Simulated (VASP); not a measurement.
A run of VASP 6.6.1 is set up as follows.

The input INCAR:

```
SYSTEM = SrIr2
PREC     = Accurate       ! precision mode
ENCUT    = 520            ! plane-wave cutoff, eV
EDIFF    = 1E-6           ! SCF threshold, eV
ISMEAR   = -1             ! smearing method
SIGMA    = 0.05           ! smearing width, eV
LREAL    = .False.        ! projectors in reciprocal space
LASPH    = .True.         ! aspherical terms in the spheres
NELM     = 60             ! most SCF steps
ALGO     = Normal         ! electronic algorithm
ISIF     = 2              ! what is computed and relaxed
LWAVE    = .False.        ! write WAVECAR
LCHARG   = .True.         ! write CHGCAR
GGA      = PS             ! functional
IVDW     = 12             ! dispersion correction
LELF     = .True.         ! ELF
LVHAR    = .True.       
NBANDS   = 37             ! bands
```

Contents of KPOINTS:

```
Automatic mesh
0
Gamma
  4 4 4
  0 0 0
```

File POSCAR:

```
SrIr2
1.0
    0.0000000000      3.8500000000      3.8500000000
    3.8500000000      0.0000000000      3.8500000000
    3.8500000000      3.8500000000      0.0000000000
Sr Ir
2 4
Direct
    0.0000000000      0.0000000000      0.0000000000
    0.2500000000      0.2500000000      0.2500000000
    0.6250000000      0.6250000000      0.6250000000
    0.1250000000      0.6250000000      0.6250000000
    0.6250000000      0.6250000000      0.1250000000
    0.6250000000      0.1250000000      0.6250000000
```

Potentials or basis: VASP PAW PBE potentials, release 64 (Sr_sv, Ir).

Run with:

```console
$ cat potpaw_PBE.64/Sr_sv/POTCAR potpaw_PBE.64/Ir/POTCAR > POTCAR
$ mpirun -np 1 vasp_std > vasp.out
```

(1) What does it give for the dispersion energy per atom?

(2) Predict the band gap on the k mesh.

Results:

(1) -0.572 eV.

(2) none (metal or under the smearing width).

Caveat: three body term missing.

The PBEsol+D3(BJ) single point behind this (6 atoms in its input) took 55 s of wall time on one MPI rank of AMD EPYC 7R13. The host was shared, so the time is rough.
